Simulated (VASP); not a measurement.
# FeSe2 (Ferroselite): U from linear response, part 3 of 4

Aim: the Hubbard U of FeSe2 (Ferroselite) from the response of a shell to a shift of its potential. The start is a cell from a database of measured crystal structures.

VASP 6.6.1, plane waves and PAW; the level of theory is named at each step.

So far. Step 4 (Shifted potential, relaxed density, alpha -0.2): The run ends at a pressure of -5.22 GPa, with forces up to 0.41 eV/Å. Step 5 (Shifted potential, frozen density, alpha -0.1): Energy at zero smearing: -71.26619 eV.

The database entry behind the starting cell differs from later determinations by our own check (old inner coordinates), so it need not match the best structure at ambient conditions.

### Step 6. Shifted potential, relaxed density, alpha -0.1

Level of this step: PBEsol, with a shift of one shell's potential, spin-polarised from an antiferromagnetic start; plane waves and PAW (Fe, Fe, Se) (VASP).

The input, INCAR:

```
SYSTEM = FeSe2
PREC = Accurate
ENCUT = 350
EDIFF = 1E-06
NELM = 150
ISMEAR = 0
SIGMA = 0.05
LREAL = .FALSE.
ALGO = Normal
GGA = PS
NBANDS = 56
ISPIN = 2
MAGMOM = 3 -3 3 -3 0 0 0 0 0 0 0 0
LASPH = .TRUE.
LMAXMIX = 4
LORBIT = 11
LWAVE = .FALSE.
LCHARG = .FALSE.
KPAR = 2
NCORE = 2
AMIX = 0.2
BMIX = 1E-04
AMIX_MAG = 0.8
BMIX_MAG = 1E-04
LDAU = .TRUE.
LDAUTYPE = 3
LDAUL = 2 -1 -1
LDAUU = -0.1 0 0
LDAUJ = -0.1 0 0
```

The input, POSCAR:

```
FeSe2
1.0
    4.8002000000      0.0000000000      0.0000000000
    0.0000000000     11.5646000000      0.0000000000
    0.0000000000      0.0000000000      3.5834000000
Fe Fe Se
1 3 8
Direct
    0.5000000000      0.2500000000      0.5000000000
    0.5000000000      0.7500000000      0.5000000000
    0.0000000000      0.0000000000      0.0000000000
    0.0000000000      0.5000000000      0.0000000000
    0.2873000000      0.4350500000      0.5000000000
    0.2873000000      0.9350500000      0.5000000000
    0.7127000000      0.0649500000      0.5000000000
    0.7127000000      0.5649500000      0.5000000000
    0.7873000000      0.3149500000      0.0000000000
    0.7873000000      0.8149500000      0.0000000000
    0.2127000000      0.1850500000      0.0000000000
    0.2127000000      0.6850500000      0.0000000000
```

The input, KPOINTS:

```
Automatic mesh
0
Gamma
3 2 4
0 0 0
```

PAW data sets: Fe, Fe and Se (PBE family, release 64).

The run is started by

```console
$ mpirun -np 4 vasp_std
```

Log:

```text
[... set-up lines as in an earlier step ...]
 entering main loop
       N       E                     dE             d eps       ncg     rms          rms(c)
DAV:   1    -0.712663602262E+02   -0.71266E+02   -0.49668E-03  4112   0.899E-01    0.675E-01
DAV:   2    -0.713012519586E+02   -0.34892E-01   -0.46282E-02  4056   0.497E+00    0.211E+00
DAV:   3    -0.712625094777E+02    0.38742E-01   -0.25158E-02  4344   0.408E+00    0.180E-01
DAV:   4    -0.712624741957E+02    0.35282E-04   -0.23588E-03  3584   0.387E-01    0.978E-02
DAV:   5    -0.712624774167E+02   -0.32210E-05   -0.22396E-04  3872   0.195E-01    0.789E-02
DAV:   6    -0.712624621628E+02    0.15254E-04   -0.36537E-05  3824   0.137E-01    0.525E-02
DAV:   7    -0.712624536971E+02    0.84657E-05   -0.39921E-05  3336   0.110E-01    0.179E-02
DAV:   8    -0.712624589130E+02   -0.52159E-05   -0.14294E-05  3832   0.838E-02    0.268E-02
DAV:   9    -0.712624525376E+02    0.63754E-05   -0.46697E-06  3192   0.600E-02    0.629E-03
DAV:  10    -0.712624523977E+02    0.13988E-06   -0.11766E-06  1680   0.683E-03
   1 F= -.71262452E+02 E0= -.71262448E+02  d E =-.974660E-05  mag=     0.0000
```

Wall time 28 s (4 MPI ranks of Intel Xeon 6975P-C (Granite Rapids), shared host); peak memory 0.85 GiB.

From OUTCAR (step 6):

```text
   NELECT =      80.0000    total number of electrons

 E-fermi :   6.1241

 spin component 1
 k-point     1 :       0.0000    0.0000    0.0000
  band No.  band energies     occupation
    ...
     36       5.1402      1.00000
     37       5.1676      1.00000
     38       5.4868      1.00000
     39       5.5968      1.00000
     40       5.6025      1.00000
     41       6.6737      0.00000
     42       6.6768      0.00000
     43       6.7808      0.00000
     44       7.1510      0.00000
     45       8.0965      0.00000
    ...

 k-point     2 :       0.3333    0.0000    0.0000
  band No.  band energies     occupation
    ...
     36       5.2105      1.00000
     37       5.3321      1.00000
     38       5.3410      1.00000
     39       5.3465      1.00000
     40       5.9999      0.99978
     41       6.8954      0.00000
     42       6.8980      0.00000
     43       7.2527      0.00000
     44       7.2605      0.00000
     45       7.6881      0.00000
    ...

  Total       -6.4229388     -6.9465020     -6.3660289     -0.0037289      0.0000000      0.0000000
  in kB      -51.7319835    -55.9488947    -51.2736167     -0.0300336      0.0000000      0.0000000
  external PRESSURE =     -52.9848316 kB  Pullay stress =       0.0000000 kB

 POSITION                                       TOTAL-FORCE (eV/Angst)
 -----------------------------------------------------------------------------------
      2.40010      2.89115      1.79170        -0.000021     -0.000118      0.000000
      2.40010      8.67345      1.79170         0.000016      0.000094      0.000000
      0.00000      0.00000      0.00000        -0.000414     -0.001564      0.000000
      0.00000      5.78230      0.00000         0.000407      0.001577      0.000000
      1.37910      5.03118      1.79170        -0.377723     -0.145730      0.000000
      1.37910     10.81348      1.79170        -0.369622     -0.165674      0.000000
      3.42110      0.75112      1.79170         0.377774      0.145591      0.000000
      3.42110      6.53342      1.79170         0.369589      0.165852      0.000000
      3.77920      3.64227      0.00000        -0.350996      0.179664      0.000000
      3.77920      9.42457      0.00000        -0.367868      0.164469      0.000000
      1.02100      2.14003      0.00000         0.350981     -0.180099      0.000000
      1.02100      7.92233      0.00000         0.367876     -0.164062      0.000000
 -----------------------------------------------------------------------------------
    total drift:                                0.000030     -0.000066      0.000000

  FREE ENERGIE OF THE ION-ELECTRON SYSTEM (eV)
  ---------------------------------------------------
  free  energy   TOTEN  =       -71.2624523977 eV

  energy  without entropy=      -71.2624426511  energy(sigma->0) =      -71.26244752

 magnetization (x)
# of ion       s       p       d       tot
------------------------------------------
    1       -0.000  -0.000  -0.000  -0.000
    2       -0.000   0.000   0.000   0.000
    3        0.000   0.000  -0.000  -0.000
    4       -0.000  -0.000   0.000   0.000
    5        0.000  -0.000  -0.000  -0.000
    6       -0.000   0.000   0.000  -0.000
    7        0.000   0.000   0.000   0.000
    8        0.000  -0.000  -0.000  -0.000
    9        0.000   0.000   0.000   0.000
   10        0.000  -0.000  -0.000  -0.000
   11        0.000   0.000   0.000   0.000
   12        0.000  -0.000  -0.000  -0.000
--------------------------------------------------
tot          0.000   0.000   0.000   0.000

[... 9 parts as in an earlier step ...]

[... 8 further parts left out ...]
```

Numbers from this step:

```yaml
electronic_cycles: 10
free_energy_toten: -71.2625 eV
fermi_energy: 6.124 eV
gap_on_the_k_mesh: 0.2475 eV
least_direct_gap_on_the_k_mesh: 0.7600 eV
```

Force by atom:

| atom | x (eV/Å) | y (eV/Å) | z (eV/Å) | size |
| --- | --- | --- | --- | --- |
| Fe1 | 0.000 | 0.000 | 0.000 | 0.000 |
| Fe2 | 0.000 | 0.000 | 0.000 | 0.000 |
| Fe3 | 0.000 | -0.002 | 0.000 | 0.002 |
| Fe4 | 0.000 | 0.002 | 0.000 | 0.002 |
| Se5 | -0.378 | -0.146 | 0.000 | 0.405 |
| Se6 | -0.370 | -0.166 | 0.000 | 0.405 |
| Se7 | 0.378 | 0.146 | 0.000 | 0.405 |
| Se8 | 0.370 | 0.166 | 0.000 | 0.405 |
| Se9 | -0.351 | 0.180 | 0.000 | 0.394 |
| Se10 | -0.368 | 0.164 | 0.000 | 0.403 |
| Se11 | 0.351 | -0.180 | 0.000 | 0.394 |
| Se12 | 0.368 | -0.164 | 0.000 | 0.403 |

Energy at zero smearing: -71.26245 eV.

The run ends at a pressure of -5.30 GPa, with forces up to 0.41 eV/Å.

### Step 7. Shifted potential, frozen density, alpha 0.1

Changes to INCAR since step 6:

```diff
@@ -27,3 +27,4 @@
 LDAUL = 2 -1 -1
-LDAUU = -0.1 0 0
-LDAUJ = -0.1 0 0
+LDAUU = 0.1 0 0
+LDAUJ = 0.1 0 0
+ICHARG = 11
```

POSCAR is that of step 6.

KPOINTS is that of step 6.

The WAVECAR or CHGCAR of an earlier step is read.

The run is started by

```console
$ mpirun -np 4 vasp_std
```

Log:

```text
[... set-up lines as in an earlier step ...]
 entering main loop
       N       E                     dE             d eps       ncg     rms          rms(c)
DAV:   1    -0.725650347253E+02   -0.72565E+02   -0.47761E-03  4128   0.864E-01
DAV:   2    -0.725651390998E+02   -0.10437E-03   -0.10437E-03  2880   0.170E-01
DAV:   3    -0.725651396852E+02   -0.58536E-06   -0.58581E-06  3128   0.998E-03
   1 F= -.72565140E+02 E0= -.72565127E+02  d E =-.246643E-04  mag=    -0.0000
```

Wall time 10 s (4 MPI ranks); peak memory 0.82 GiB.

From OUTCAR (step 7):

```text
  Total       -4.4656095     -5.1351581     -4.5999375      0.0588536      0.0000000      0.0000000
  in kB      -35.9671550    -41.3598701    -37.0490669      0.4740223      0.0000000      0.0000000
  external PRESSURE =     -38.1253640 kB  Pullay stress =       0.0000000 kB

 POSITION                                       TOTAL-FORCE (eV/Angst)
 -----------------------------------------------------------------------------------
      2.40010      2.89115      1.79170        -0.000038      0.000099      0.000000
      2.40010      8.67345      1.79170         0.000032     -0.000085      0.000000
      0.00000      0.00000      0.00000         0.013161      0.027733      0.000000
      0.00000      5.78230      0.00000        -0.013165     -0.027744      0.000000
      1.37910      5.03118      1.79170        -0.341530     -0.181057      0.000000
      1.37910     10.81348      1.79170        -0.363373     -0.166691      0.000000
      3.42110      0.75112      1.79170         0.341515      0.181022      0.000000
      3.42110      6.53342      1.79170         0.363398      0.166733      0.000000
      3.77920      3.64227      0.00000        -0.383599      0.138554      0.000000
      3.77920      9.42457      0.00000        -0.369341      0.158048      0.000000
      1.02100      2.14003      0.00000         0.383630     -0.138610      0.000000
      1.02100      7.92233      0.00000         0.369311     -0.158002      0.000000
 -----------------------------------------------------------------------------------
    total drift:                               -0.000017      0.000016      0.000000

  FREE ENERGIE OF THE ION-ELECTRON SYSTEM (eV)
  ---------------------------------------------------
  free  energy   TOTEN  =       -72.5651396852 eV

  energy  without entropy=      -72.5651150209  energy(sigma->0) =      -72.56512735

 magnetization (x)
# of ion       s       p       d       tot
------------------------------------------
    1        0.000  -0.000   0.000   0.000
    2       -0.000  -0.000   0.000  -0.000
    3        0.000   0.000   0.000   0.000
    4       -0.000   0.000  -0.000  -0.000
    5        0.000   0.000   0.000   0.000
    6       -0.000  -0.000  -0.000  -0.000
    7       -0.000  -0.000  -0.000  -0.000
    8        0.000   0.000   0.000   0.000
    9       -0.000  -0.000  -0.000  -0.000
   10        0.000   0.000  -0.000   0.000
   11       -0.000  -0.000  -0.000  -0.000
   12        0.000   0.000   0.000   0.000
--------------------------------------------------
tot         -0.000  -0.000   0.000   0.000

[... 2 parts as in an earlier step ...]

[... 1 further part left out ...]
[key lines of the parts left out:]
E-fermi :   6.1020
```

Energy at zero smearing: -72.56513 eV.

### Step 8. Shifted potential, relaxed density, alpha 0.1

Changes to INCAR since step 7:

```diff
@@ -29,2 +29 @@
 LDAUJ = 0.1 0 0
-ICHARG = 11
```

POSCAR is that of step 7.

KPOINTS is that of step 7.

The run is started by

```console
$ mpirun -np 4 vasp_std
```

Log:

```text
[... set-up lines as in an earlier step ...]
 entering main loop
       N       E                     dE             d eps       ncg     rms          rms(c)
DAV:   1    -0.725647980599E+02   -0.72565E+02   -0.46366E-03  4144   0.840E-01    0.624E-01
DAV:   2    -0.725948931066E+02   -0.30095E-01   -0.40356E-02  4128   0.475E+00    0.199E+00
DAV:   3    -0.725614930600E+02    0.33400E-01   -0.20498E-02  4344   0.361E+00    0.157E-01
DAV:   4    -0.725614859914E+02    0.70686E-05   -0.16987E-03  3584   0.349E-01    0.102E-01
[...]
DAV:   8    -0.725614477034E+02   -0.21954E-05   -0.10258E-05  3768   0.533E-02    0.173E-02
DAV:   9    -0.725614454105E+02    0.22929E-05   -0.31661E-06  2808   0.390E-02    0.759E-03
DAV:  10    -0.725614451883E+02    0.22220E-06   -0.11679E-06  1560   0.844E-03
   1 F= -.72561445E+02 E0= -.72561439E+02  d E =-.133502E-04  mag=     0.0000
```

Run time: 26 s. Hardware: 4 MPI ranks; peak memory 0.84 GiB; 95 s of CPU time.

OUTCAR, selected parts (step 8):

```text
  Total       -6.6347843     -7.1738994     -6.5988743      0.0036847      0.0000000      0.0000000
  in kB      -53.4382411    -57.7804108    -53.1490125      0.0296772      0.0000000      0.0000000
  external PRESSURE =     -54.7892215 kB  Pullay stress =       0.0000000 kB

 POSITION                                       TOTAL-FORCE (eV/Angst)
 -----------------------------------------------------------------------------------
      2.40010      2.89115      1.79170         0.000017      0.000138      0.000000
      2.40010      8.67345      1.79170        -0.000007     -0.000117      0.000000
      0.00000      0.00000      0.00000         0.000518      0.001695      0.000000
      0.00000      5.78230      0.00000        -0.000512     -0.001728      0.000000
      1.37910      5.03118      1.79170        -0.357876     -0.182732      0.000000
      1.37910     10.81348      1.79170        -0.366106     -0.162934      0.000000
      3.42110      0.75112      1.79170         0.357820      0.182876      0.000000
      3.42110      6.53342      1.79170         0.366139      0.162742      0.000000
      3.77920      3.64227      0.00000        -0.384857      0.148904      0.000000
      3.77920      9.42457      0.00000        -0.367871      0.163950      0.000000
      1.02100      2.14003      0.00000         0.384895     -0.148379      0.000000
      1.02100      7.92233      0.00000         0.367842     -0.164415      0.000000
 -----------------------------------------------------------------------------------
    total drift:                               -0.000028      0.000138     -0.000000

  FREE ENERGIE OF THE ION-ELECTRON SYSTEM (eV)
  ---------------------------------------------------
  free  energy   TOTEN  =       -72.5614451883 eV

  energy  without entropy=      -72.5614318381  energy(sigma->0) =      -72.56143851

 magnetization (x)
# of ion       s       p       d       tot
------------------------------------------
    1       -0.000  -0.000  -0.000  -0.000
    2        0.000   0.000   0.000   0.000
    3       -0.000  -0.000  -0.000  -0.000
    4        0.000   0.000   0.000   0.000
    5       -0.000  -0.000  -0.000  -0.000
    6       -0.000   0.000   0.000   0.000
    7       -0.000   0.000   0.000   0.000
    8        0.000  -0.000  -0.000  -0.000
    9        0.000   0.000   0.000   0.000
   10        0.000  -0.000  -0.000  -0.000
   11        0.000   0.000   0.000   0.000
   12       -0.000  -0.000  -0.000  -0.000
--------------------------------------------------
tot         -0.000  -0.000   0.000   0.000

[... 2 parts as in an earlier step ...]

[... 1 further part left out ...]
[key lines of the parts left out:]
E-fermi :   6.1141
```

Energy at zero smearing: -72.56144 eV.

The run ends at a pressure of -5.48 GPa, with forces up to 0.41 eV/Å.

### Step 9. Shifted potential, frozen density, alpha 0.2

Changes to INCAR since step 8:

```diff
@@ -27,3 +27,4 @@
 LDAUL = 2 -1 -1
-LDAUU = 0.1 0 0
-LDAUJ = 0.1 0 0
+LDAUU = 0.2 0 0
+LDAUJ = 0.2 0 0
+ICHARG = 11
```

POSCAR is that of step 8.

KPOINTS is that of step 8.

The run starts from files that an earlier step left in the folder.

The run is started by

```console
$ mpirun -np 4 vasp_std
```

Log:

```text
[... set-up lines as in an earlier step ...]
 entering main loop
       N       E                     dE             d eps       ncg     rms          rms(c)
DAV:   1    -0.732280078213E+02   -0.73228E+02   -0.19151E-02  4128   0.173E+00
DAV:   2    -0.732284272003E+02   -0.41938E-03   -0.41938E-03  2896   0.336E-01
DAV:   3    -0.732284295238E+02   -0.23235E-05   -0.23241E-05  3192   0.199E-02
DAV:   4    -0.732284295767E+02   -0.52839E-07   -0.52643E-07  1912   0.319E-03
   1 F= -.73228430E+02 E0= -.73228395E+02  d E =-.683826E-04  mag=    -0.0000
```

Elapsed: 9.6 s, on 4 MPI ranks; peak memory 0.82 GiB; 36 s of CPU time.

[end of part 3 of 4]

[Lines on the potential files, build, host, timing and source positions are cut from VASP's logs without a mark.]

[Logs are printed without paths, hosts, clocks, repeated set-up lines and the standing remarks that a program may print on its own settings, such as how far it seeks lower states.]

[Hosts, paths, dates, database ids (printed as entryN), source tags and the programs' standing remarks are cut or masked in the printed files.]

[In band tables of VASP the shares of atoms and orbitals are scaled to a sum of 1 inside the atoms' spheres.]

[Runs that stopped without an error message from VASP are left out.]
